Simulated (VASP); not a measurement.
# A VASP study of VSe2 (r2SCAN): structure first, properties next

How well does r2SCAN reproduce what experiment finds for VSe2? The cell is relaxed first, and properties follow on it. The steps: full relaxation (r2SCAN), second relaxation, single point with fields (r2SCAN), band structure (r2SCAN), total and projected DOS (r2SCAN), vibrations at Γ (r2SCAN), independent-particle dielectric function (r2SCAN), volume scan with r2SCAN and fit for r2SCAN. The start is a cell from a database of measured crystal structures.

Program: VASP 6.6.1. Level of theory: r2SCAN, spin-polarised from a ferromagnetic start (one magnetic atom a cell); plane waves and PAW (V_sv, Se), in the first sound run; inputs show where later runs differ. Results are calculated unless marked as measured.

**Measured values to reproduce.**

For VSe2, 1T (parent compound made from the elements at 600 C), “Transport and Magnetic properties of Fe1/3VSe2” (2008, arxiv:0808.1334) gives, by powder XRD, Rietveld refinement: lattice constant a (hexagonal a) 3.356 Å; lattice constant c (hexagonal c) 6.104 Å.

The database entry behind the starting cell differs from later determinations by our own check (c about 0.5 % long), so it need not match the best structure at ambient conditions.

## 1. The starting structure

Before any relaxation, the start is as follows. Symmetry: P-3m1, No. 164, trigonal system. Conventional cell: a = 3.355 Å, b = 3.355 Å, c = 6.134 Å, α = 90.00°, β = 90.00°, γ = 120.00°. V has 6 Se at 2.47 Å nearest. Nearest to Se lie 3 V at 2.47 Å. Farther neighbours and most contacts between anions are not listed.

Structure file:

```xyz
3
Lattice="3.3550 0.0000 0.0000 -1.6775 2.9055 0.0000 0.0000 0.0000 6.1340" Properties=species:S:1:pos:R:3 pbc="T T T"
V     0.0000    0.0000    0.0000
Se    0.0000    1.9370    1.5335
Se    1.6775    0.9685    4.6005
```

## 2. Full relaxation (r2SCAN)

Properties are meant for the cell that this level of theory prefers, so cell and atoms are relaxed first (ISIF = 3) until forces and stress are small; EDIFFG sets the threshold. r2SCAN adds the kinetic-energy density, costs more than a GGA and is run with LASPH.

The input, INCAR:

```
SYSTEM = VSe2
PREC = Accurate
ENCUT = 400
EDIFF = 1E-06
NELM = 100
ISMEAR = 0
SIGMA = 0.05
LREAL = .FALSE.
ALGO = Normal
METAGGA = R2SCAN
LASPH = .TRUE.
NBANDS = 20
ISPIN = 2
MAGMOM = 2 0 0
LMAXMIX = 4
LORBIT = 11
LWAVE = .FALSE.
LCHARG = .FALSE.
KPAR = 2
IBRION = 2
NSW = 60
ISIF = 3
EDIFFG = -0.01
```

The input, POSCAR:

```
VSe2
1.0
    3.3550000000      0.0000000000      0.0000000000
   -1.6775000000      2.9055152297      0.0000000000
    0.0000000000      0.0000000000      6.1340000000
V Se
1 2
Direct
    0.0000000000      0.0000000000      0.0000000000
    0.3333333333      0.6666666667      0.2500000000
    0.6666666667      0.3333333333      0.7500000000
```

The input, KPOINTS:

```
Automatic mesh
0
Gamma
8 8 4
0 0 0
```

PAW data sets: V_sv and Se (PBE family, release 64).

The run is started by

```bash
> mpirun -np 2 vasp_std
```

Output:

```text
[banner, memory and clock lines left out]
running    2 mpi-ranks, on    1 nodes
 distrk:  each k-point on    1 cores,    2 groups
 distr:  one band on    1 cores,    1 groups

 POSCAR found type information on POSCAR V Se
 POSCAR found :  2 types and       3 ions
|                                                                             |
|               ----> ADVICE to this user running VASP <----                  |
|                                                                             |
|     You enforced a specific xc type in the INCAR file but a different       |
|     [... a line on the potential file left out ...]
|     I HOPE YOU KNOW WHAT YOU ARE DOING!                                     |
|                                                                             |

 LDA part: xc-table for (None), standard interpolation
 POSCAR, INCAR and KPOINTS ok, starting setup
 FFT: planning ... GRIDC
 FFT: planning ... GRID_SOFT
 FFT: planning ... GRID
 WAVECAR not read
 entering main loop
       N       E                     dE             d eps       ncg     rms          rms(c)
DAV:   1     0.139715576322E+03    0.13972E+03   -0.10855E+04  2960   0.997E+02
DAV:   2    -0.436120577357E+02   -0.18333E+03   -0.17765E+03  3080   0.298E+02
DAV:   3    -0.529063075579E+02   -0.92942E+01   -0.91959E+01  3296   0.657E+01
DAV:   4    -0.530027949690E+02   -0.96487E-01   -0.96418E-01  3156   0.715E+00
DAV:   5    -0.530035618400E+02   -0.76687E-03   -0.76679E-03  3340   0.682E-01    0.237E+01
DAV:   6    -0.494893352226E+02    0.35142E+01   -0.65617E+01  2880   0.571E+01    0.231E+01
DAV:   7    -0.459286998023E+02    0.35606E+01   -0.74559E+01  3140   0.524E+01    0.922E+00
DAV:   8    -0.452438856161E+02    0.68481E+00   -0.31238E+00  2972   0.104E+01    0.405E+00
DAV:   9    -0.452063699335E+02    0.37516E-01   -0.49043E-01  3264   0.443E+00    0.137E+00
DAV:  10    -0.452366615253E+02   -0.30292E-01   -0.20045E-01  3128   0.248E+00    0.133E+00
DAV:  11    -0.452334130322E+02    0.32485E-02   -0.89953E-02  3084   0.189E+00    0.355E-01
DAV:  12    -0.452348509708E+02   -0.14379E-02   -0.57483E-03  3148   0.527E-01    0.225E-01
DAV:  13    -0.452350932031E+02   -0.24223E-03   -0.21160E-03  3168   0.313E-01    0.943E-02
DAV:  14    -0.452351506762E+02   -0.57473E-04   -0.32607E-04  3184   0.116E-01    0.428E-02
DAV:  15    -0.452351896266E+02   -0.38950E-04   -0.21568E-04  3368   0.708E-02    0.335E-02
DAV:  16    -0.452351842279E+02    0.53986E-05   -0.67785E-05  3304   0.567E-02    0.166E-02
DAV:  17    -0.452351820554E+02    0.21725E-05   -0.13172E-05  2992   0.265E-02    0.841E-03
DAV:  18    -0.452351789257E+02    0.31298E-05   -0.16890E-06  1880   0.915E-03    0.347E-03
DAV:  19    -0.452351781451E+02    0.78051E-06   -0.76179E-07  1488   0.559E-03
   1 F= -.45235178E+02 E0= -.45234348E+02  d E =-.452352E+02  mag=     1.0536
 curvature:   0.00 expect dE= 0.000E+00 dE for cont linesearch  0.000E+00
 trial: gam= 0.00000 g(F)=  0.299E-02 g(S)=  0.932E-01 ort = 0.000E+00 (trialstep = 0.100E+01)
 search vector abs. value=  0.962E-01
 bond charge predicted
       N       E                     dE             d eps       ncg     rms          rms(c)
DAV:   1    -0.470285006926E+02   -0.17933E+01   -0.28006E+01  2804   0.560E+01    0.157E+01
DAV:   2    -0.509154161976E+02   -0.38869E+01   -0.80283E+01  3396   0.676E+01    0.172E+01
DAV:   3    -0.455703561366E+02    0.53451E+01   -0.10520E+01  2984   0.237E+01    0.529E+00
DAV:   4    -0.452685102328E+02    0.30185E+00   -0.39027E+00  3096   0.114E+01    0.267E+00
DAV:   5    -0.452419864522E+02    0.26524E-01   -0.39396E-01  2996   0.507E+00    0.725E-01
DAV:   6    -0.452436327444E+02   -0.16463E-02   -0.90071E-03  3116   0.624E-01    0.534E-01
DAV:   7    -0.452430629214E+02    0.56982E-03   -0.44192E-03  3136   0.370E-01    0.310E-01
DAV:   8    -0.452431852062E+02   -0.12228E-03   -0.11040E-02  3108   0.515E-01    0.233E-01
DAV:   9    -0.452433420574E+02   -0.15685E-03   -0.13974E-03  3084   0.237E-01    0.167E-01
DAV:  10    -0.452434627759E+02   -0.12072E-03   -0.11060E-02  3304   0.581E-01    0.146E-01
DAV:  11    -0.452436101406E+02   -0.14736E-03   -0.19508E-03  2932   0.315E-01    0.357E-02
DAV:  12    -0.452436397151E+02   -0.29574E-04   -0.38778E-04  3324   0.119E-01    0.261E-02
DAV:  13    -0.452436207626E+02    0.18952E-04   -0.10636E-04  2928   0.645E-02    0.118E-02
DAV:  14    -0.452436198536E+02    0.90904E-06   -0.35916E-05  3040   0.258E-02    0.782E-03
DAV:  15    -0.452436237411E+02   -0.38875E-05   -0.91233E-06  2524   0.129E-02    0.567E-03
DAV:  16    -0.452436225641E+02    0.11770E-05   -0.18339E-05  3052   0.190E-02    0.336E-03
DAV:  17    -0.452436249431E+02   -0.23791E-05   -0.33816E-06  2092   0.947E-03    0.150E-03
DAV:  18    -0.452436279785E+02   -0.30354E-05   -0.16242E-07  1448   0.389E-03    0.604E-04
DAV:  19    -0.452436288741E+02   -0.89558E-06   -0.91246E-08  1424   0.167E-03
   2 F= -.45243629E+02 E0= -.45242571E+02  d E =-.845073E-02  mag=     1.0625
[... from here on, the cycles between the ionic steps are left out ...]
   3 F= -.45260794E+02 E0= -.45259830E+02  d E =-.256159E-01  mag=     1.0625
   4 F= -.45265993E+02 E0= -.45265150E+02  d E =-.519917E-02  mag=     1.0625
   5 F= -.45267173E+02 E0= -.45266527E+02  d E =-.637907E-02  mag=     1.0625
   6 F= -.45267194E+02 E0= -.45266515E+02  d E =-.639994E-02  mag=     1.0625
   7 F= -.45267710E+02 E0= -.45267051E+02  d E =-.516413E-03  mag=     1.0625
   8 F= -.45268487E+02 E0= -.45267885E+02  d E =-.129256E-02  mag=     1.0625
   9 F= -.45268704E+02 E0= -.45268098E+02  d E =-.217649E-03  mag=     1.0625
  10 F= -.45269249E+02 E0= -.45268647E+02  d E =-.762644E-03  mag=     1.0625
  11 F= -.45269910E+02 E0= -.45269316E+02  d E =-.142367E-02  mag=     1.0625
  12 F= -.45269620E+02 E0= -.45269023E+02  d E =-.113325E-02  mag=     1.0625
  13 F= -.45270045E+02 E0= -.45269460E+02  d E =-.155829E-02  mag=     1.0625
  14 F= -.45270157E+02 E0= -.45269578E+02  d E =-.112539E-03  mag=     1.0625
  15 F= -.45270305E+02 E0= -.45269755E+02  d E =-.260301E-03  mag=     1.0625
 curvature:  -4.60 expect dE=-0.195E-03 dE for cont linesearch -0.438E-05
 ZBRENT: extrapolating
 opt :   1.4376  next Energy=   -45.270311 (dE=-0.266E-03)
 bond charge predicted
       N       E                     dE             d eps       ncg     rms          rms(c)
DAV:   1    -0.452705595412E+02   -0.25407E-03   -0.10067E-02  2808   0.902E-01    0.156E-01
DAV:   2    -0.452707866928E+02   -0.22715E-03   -0.76257E-03  3052   0.615E-01    0.212E-01
DAV:   3    -0.452703023268E+02    0.48437E-03   -0.28449E-03  2968   0.353E-01    0.407E-02
DAV:   4    -0.452703003924E+02    0.19344E-05   -0.10710E-04  3040   0.658E-02    0.154E-02
DAV:   5    -0.452703131058E+02   -0.12713E-04   -0.40358E-05  3368   0.291E-02    0.138E-02
DAV:   6    -0.452703088726E+02    0.42333E-05   -0.62295E-06  2496   0.128E-02    0.108E-02
DAV:   7    -0.452703110167E+02   -0.21441E-05   -0.79925E-06  2364   0.140E-02    0.780E-03
DAV:   8    -0.452703139881E+02   -0.29714E-05   -0.10373E-05  2744   0.163E-02    0.383E-03
DAV:   9    -0.452703123378E+02    0.16503E-05   -0.11723E-06  1440   0.614E-03    0.163E-03
DAV:  10    -0.452703117885E+02    0.54929E-06   -0.40667E-07  1428   0.321E-03
  16 F= -.45270312E+02 E0= -.45269769E+02  d E =-.266998E-03  mag=     1.0625
 curvature:  -5.72 expect dE=-0.197E-03 dE for cont linesearch -0.375E-06
 trial: gam= 0.01343 g(F)=  0.630E-05 g(S)=  0.281E-04 ort = 0.134E-04 (trialstep = 0.566E+00)
 search vector abs. value=  0.352E-04
 reached required accuracy - stopping structural energy minimisation
```

Elapsed: 8.8 min, on 2 MPI ranks of Intel Xeon 6975P-C (Granite Rapids), shared host; peak memory 0.41 GiB; 18 min of CPU time.

The logs omit lines about the potential files and the build; timing stands in the text.

OUTCAR, selected parts (step 2):

```text
ion  position               nearest neighbor table
   1  0.000  0.000  0.000-   2 2.47   3 2.47   3 2.47   2 2.47   3 2.47   2 2.47
   2  0.333  0.667  0.250-   1 2.47   1 2.47   1 2.47
   3  0.667  0.333  0.750-   1 2.47   1 2.47   1 2.47

  LATTYP: Found a hexagonal cell.
 ALAT       =     3.3550000000
 C/A-ratio  =     1.8283159463

 Subroutine GETGRP returns: Found 12 space group operations
 (whereof 12 operations were pure point group operations)

The static configuration has the point symmetry D_3d.

 Found     35 irreducible k-points:

   k-points           NKPTS =     35   k-points in BZ     NKDIM =     35   number of bands    NBANDS=     20

   dimension x,y,z NGX =    24 NGY =   24 NGZ =   40
   dimension x,y,z NGXF=    48 NGYF=   48 NGZF=   80

   ENCUT  =  400.0 eV  29.40 Ry    5.42 a.u.   5.47  5.47 10.00*2*pi/ulx,y,z

   NELECT =      25.0000    total number of electrons

 k-points in reciprocal lattice and weights: Automatic mesh
   0.00000000  0.00000000  0.00000000       0.004
   0.12500000  0.00000000  0.00000000       0.023
   0.25000000  0.00000000  0.00000000       0.023
   0.37500000 -0.00000000  0.00000000       0.023
   0.50000000  0.00000000  0.00000000       0.012
   0.12500000  0.12500000  0.00000000       0.023
   0.25000000  0.12500000  0.00000000       0.047
   0.37500000  0.12500000  0.00000000       0.047
   0.25000000  0.25000000  0.00000000       0.023
[...]
0.25000000  0.25000000  0.50000000       0.023
   0.37500000  0.25000000  0.50000000       0.023

 average (electrostatic) potential at core
       1 -81.3112       2 -57.9547       3 -57.9547

 E-fermi :   4.5571

 spin component 1
 k-point     1 :       0.0000    0.0000    0.0000
  band No.  band energies     occupation
    ...
      9       1.8201      1.00000
     10       3.6469      1.00000
     11       3.6469      1.00000
     12       3.9703      1.00000
     13       4.0789      1.00000
     14       5.3196      0.00000
     15       5.3196      0.00000
     16       7.7690      0.00000
     17       7.7690      0.00000
     18      11.0489      0.00000
    ...

 k-point     2 :       0.1250    0.0000    0.0000
  band No.  band energies     occupation
    ...
      9       1.8830      1.00000
     10       3.0267      1.00000
     11       3.3827      1.00000
     12       3.8393      1.00000
     13       4.1865      1.00000
     14       4.9371      0.00000
     15       5.3589      0.00000
     16       7.1417      0.00000
     17       7.6376      0.00000
     18      11.7698      0.00000
    ...

 k-point     3 :       0.2500    0.0000    0.0000
  band No.  band energies     occupation
    ...
      9       1.2943      1.00000
     10       1.9377      1.00000
     11       3.0624      1.00000
     12       3.4434      1.00000
     13       3.7366      1.00000
     14       4.9027      0.00000
     15       5.1492      0.00000
     16       7.0514      0.00000
     17       7.5548      0.00000
     18      12.0626      0.00000
    ...

 k-point     4 :       0.3750   -0.0000    0.0000
  band No.  band energies     occupation
    ...
      9       0.6014      1.00000
     10       1.7915      1.00000
     11       2.3622      1.00000
     12       3.1362      1.00000
     13       3.5768      1.00000
     14       4.7442      0.00000
     15       5.0201      0.00000
     16       7.2980      0.00000
     17       7.6075      0.00000
     18      11.3155      0.00000
    ...

 k-point     5 :       0.5000    0.0000    0.0000
  band No.  band energies     occupation
    ...
     10       1.6915      1.00000
     11       1.7212      1.00000
     12       3.2669      1.00000
     13       3.5274      1.00000
     14       4.5341      0.74202
     15       5.0275      0.00000
     16       7.2344      0.00000
     17       7.6394      0.00000
     18      11.2286      0.00000
     19      11.2460      0.00000
    ...

 k-point     6 :       0.1250    0.1250    0.0000
  band No.  band energies     occupation
    ...
      9       1.7236      1.00000
     10       2.1689      1.00000
     11       2.6667      1.00000
     12       3.8215      1.00000
     13       3.8759      1.00000
     14       4.8987      0.00000
     15       5.2485      0.00000
     16       7.0343      0.00000
     17       7.3031      0.00000
     18      12.5215      0.00000
    ...

  Total        0.0263001      0.0263001     -0.0190024      0.0000000      0.0000000      0.0000000
  in kB        0.6600209      0.6600209     -0.4768792      0.0000000      0.0000000      0.0000000
  external PRESSURE =       0.2810542 kB  Pullay stress =       0.0000000 kB

  energy-cutoff  :      400.00
  volume of cell :       63.84
      direct lattice vectors                 reciprocal lattice vectors
     3.417764384  0.000000000 -0.000000000     0.292588923  0.168926293 -0.000000000
    -1.708882192  2.959870781  0.000000000    -0.000000000  0.337852587  0.000000000
     0.000000000 -0.000000000  6.310967192     0.000000000 -0.000000000  0.158454318

 POSITION                                       TOTAL-FORCE (eV/Angst)
 -----------------------------------------------------------------------------------
      3.41776      0.00000     -0.00000         0.000000      0.000000      0.000000
     -0.00000      1.97325      1.53062        -0.000000      0.000000     -0.008083
      1.70888      0.98662      4.78035         0.000000     -0.000000      0.008083
 -----------------------------------------------------------------------------------
    total drift:                                0.000000      0.000000     -0.000000

  FREE ENERGIE OF THE ION-ELECTRON SYSTEM (eV)
  ---------------------------------------------------
  free  energy   TOTEN  =       -45.2703117885 eV

  energy  without entropy=      -45.2692265711  energy(sigma->0) =      -45.26976918

 reached required accuracy - stopping structural energy minimisation

 total charge
# of ion       s       p       d       tot
------------------------------------------
    1        2.233   6.208   2.963  11.404
    2        1.477   2.382   0.044   3.902
    3        1.477   2.382   0.044   3.902
--------------------------------------------------
tot          5.187  10.972   3.050  19.209

 magnetization (x)
# of ion       s       p       d       tot
------------------------------------------
    1        0.023   0.010   1.297   1.329
    2       -0.002  -0.154   0.007  -0.148
    3       -0.002  -0.154   0.007  -0.148
--------------------------------------------------
tot          0.020  -0.298   1.311   1.032

[... 6 further parts left out ...]
```

CONTCAR:

```
VSe2
   1.00000000000000
     3.4177643844755350    0.0000000000000000   -0.0000000000000000
    -1.7088821922377675    2.9598707811088865    0.0000000000000000
     0.0000000000000000   -0.0000000000000000    6.3109671919811721
  V               Se
     1     2
Direct
     1.0000000000000000    0.0000000000000000    0.0000000000000000
     0.3333333332999970    0.6666666667000030    0.2425331786428323
     0.6666666667000030    0.3333333332999970    0.7574668213571675
```

The cell holds one magnetic atom, so no antiferromagnetic order fits into it. The k-mesh is coarse for a metal. The bonds form layers, held to each other by dispersion, which r2SCAN holds only at short range, so the spacing between them may come out too wide. The PAW data sets were made with PBE, which is usual practice but a small mismatch for other functionals. The run keeps the 12 symmetry operations of its start, so it cannot find a distortion of lower symmetry.

The steps of the relaxation:

| step | energy less that of the first step (eV) | largest force (eV/Å) | pressure (GPa) | volume (Å³) |
| --- | --- | --- | --- | --- |
| 1 | 0.0000 | 0.1760 | 3.67 | 59.79 |
| 2 | -0.0085 | 0.5289 | -2.59 | 63.84 |
| 3 | -0.0256 | 0.2283 | 0.02 | 61.97 |
| 4 | -0.0308 | 0.1287 | 0.01 | 62.33 |
| 5 | -0.0320 | 0.0423 | 0.00 | 62.63 |
| 6 | -0.0320 | 0.0516 | 0.00 | 62.60 |
| 7 | -0.0325 | 0.0317 | 0.12 | 62.62 |
| 8 | -0.0333 | 0.0295 | 0.50 | 62.68 |
| 9 | -0.0335 | 0.0245 | 0.45 | 62.75 |
| 10 | -0.0341 | 0.0081 | 0.31 | 62.94 |
| 11 | -0.0347 | 0.0243 | 0.05 | 63.33 |
| 12 | -0.0344 | 0.0900 | -0.45 | 64.10 |
| 13 | -0.0349 | 0.0463 | -0.13 | 63.59 |
| 14 | -0.0350 | 0.0367 | -0.09 | 63.65 |
| 15 | -0.0351 | 0.0135 | 0.00 | 63.81 |
| 16 | -0.0351 | 0.0081 | 0.03 | 63.84 |

| conventional cell, symmetrised | before | after | change |
| --- | --- | --- | --- |
| a (Å) | 3.355 | 3.418 | +1.9 % |
| b (Å) | 3.355 | 3.418 | +1.9 % |
| c (Å) | 6.134 | 6.311 | +2.9 % |
| volume (Å³/atom) | 19.93 | 21.28 | +6.8 % |

The atoms that moved most (Å, as changes of fractional coordinates times the final cell):

| atom | dx | dy | dz | length |
| --- | --- | --- | --- | --- |
| Se2 | 0.000 | 0.000 | -0.047 | 0.047 |
| Se3 | 0.000 | 0.000 | 0.047 | 0.047 |

Final coordinates:

```cif
data_structure
_symmetry_space_group_name_H-M 'P 1'
_symmetry_Int_Tables_number 1
_cell_length_a 3.4178
_cell_length_b 3.4178
_cell_length_c 6.3110
_cell_angle_alpha 90.000
_cell_angle_beta 90.000
_cell_angle_gamma 120.000
_cell_volume 63.84
loop_
_atom_site_label
_atom_site_type_symbol
_atom_site_fract_x
_atom_site_fract_y
_atom_site_fract_z
_atom_site_occupancy
V1 V 0.00000 0.00000 0.00000 1
Se2 Se 0.33333 0.66667 0.24253 1
Se3 Se 0.66667 0.33333 0.75747 1
```

Numbers from this step:

```
electrons                                         : 25
bands                                             : 20
irreducible k-points                              : 35
symmetry operations                               : 12
free energy (TOTEN)                               : -45.27 eV
energy at zero smearing                           : -45.27 eV
Fermi energy                                      : 4.557 eV
pressure                                          : 0.02811 GPa
moment of the cell, from the last line of the log : 1.062 μB
metallic                                          : yes
SCF cycles over all ionic steps                   : 200
```

Spin moment in the PAW sphere by atom:

| atom | spin moment in the PAW sphere (μB) |
| --- | --- |
| V1 | 1.33 |
| Se2 | -0.15 |
| Se3 | -0.15 |

It ends with a largest force of 0.008 eV/Å and a pressure of 0.03 GPa. The volume lies +6.8 % from that of the database's start.

(Continued in part 2 of 6.)

[Lines on the potential files, build, host, timing and source positions are cut from VASP's logs without a mark.]

[Logs are printed without paths, hosts, clocks, repeated set-up lines and the standing remarks that a program may print on its own settings, such as how far it seeks lower states.]

[Hosts, paths, dates, database ids (printed as entryN), source tags and the programs' standing remarks are cut or masked in the printed files.]

[A measured line is paired with the nearest computed mode of its activity, which favours agreement.]

[In band tables of VASP the shares of atoms and orbitals are scaled to a sum of 1 inside the atoms' spheres.]
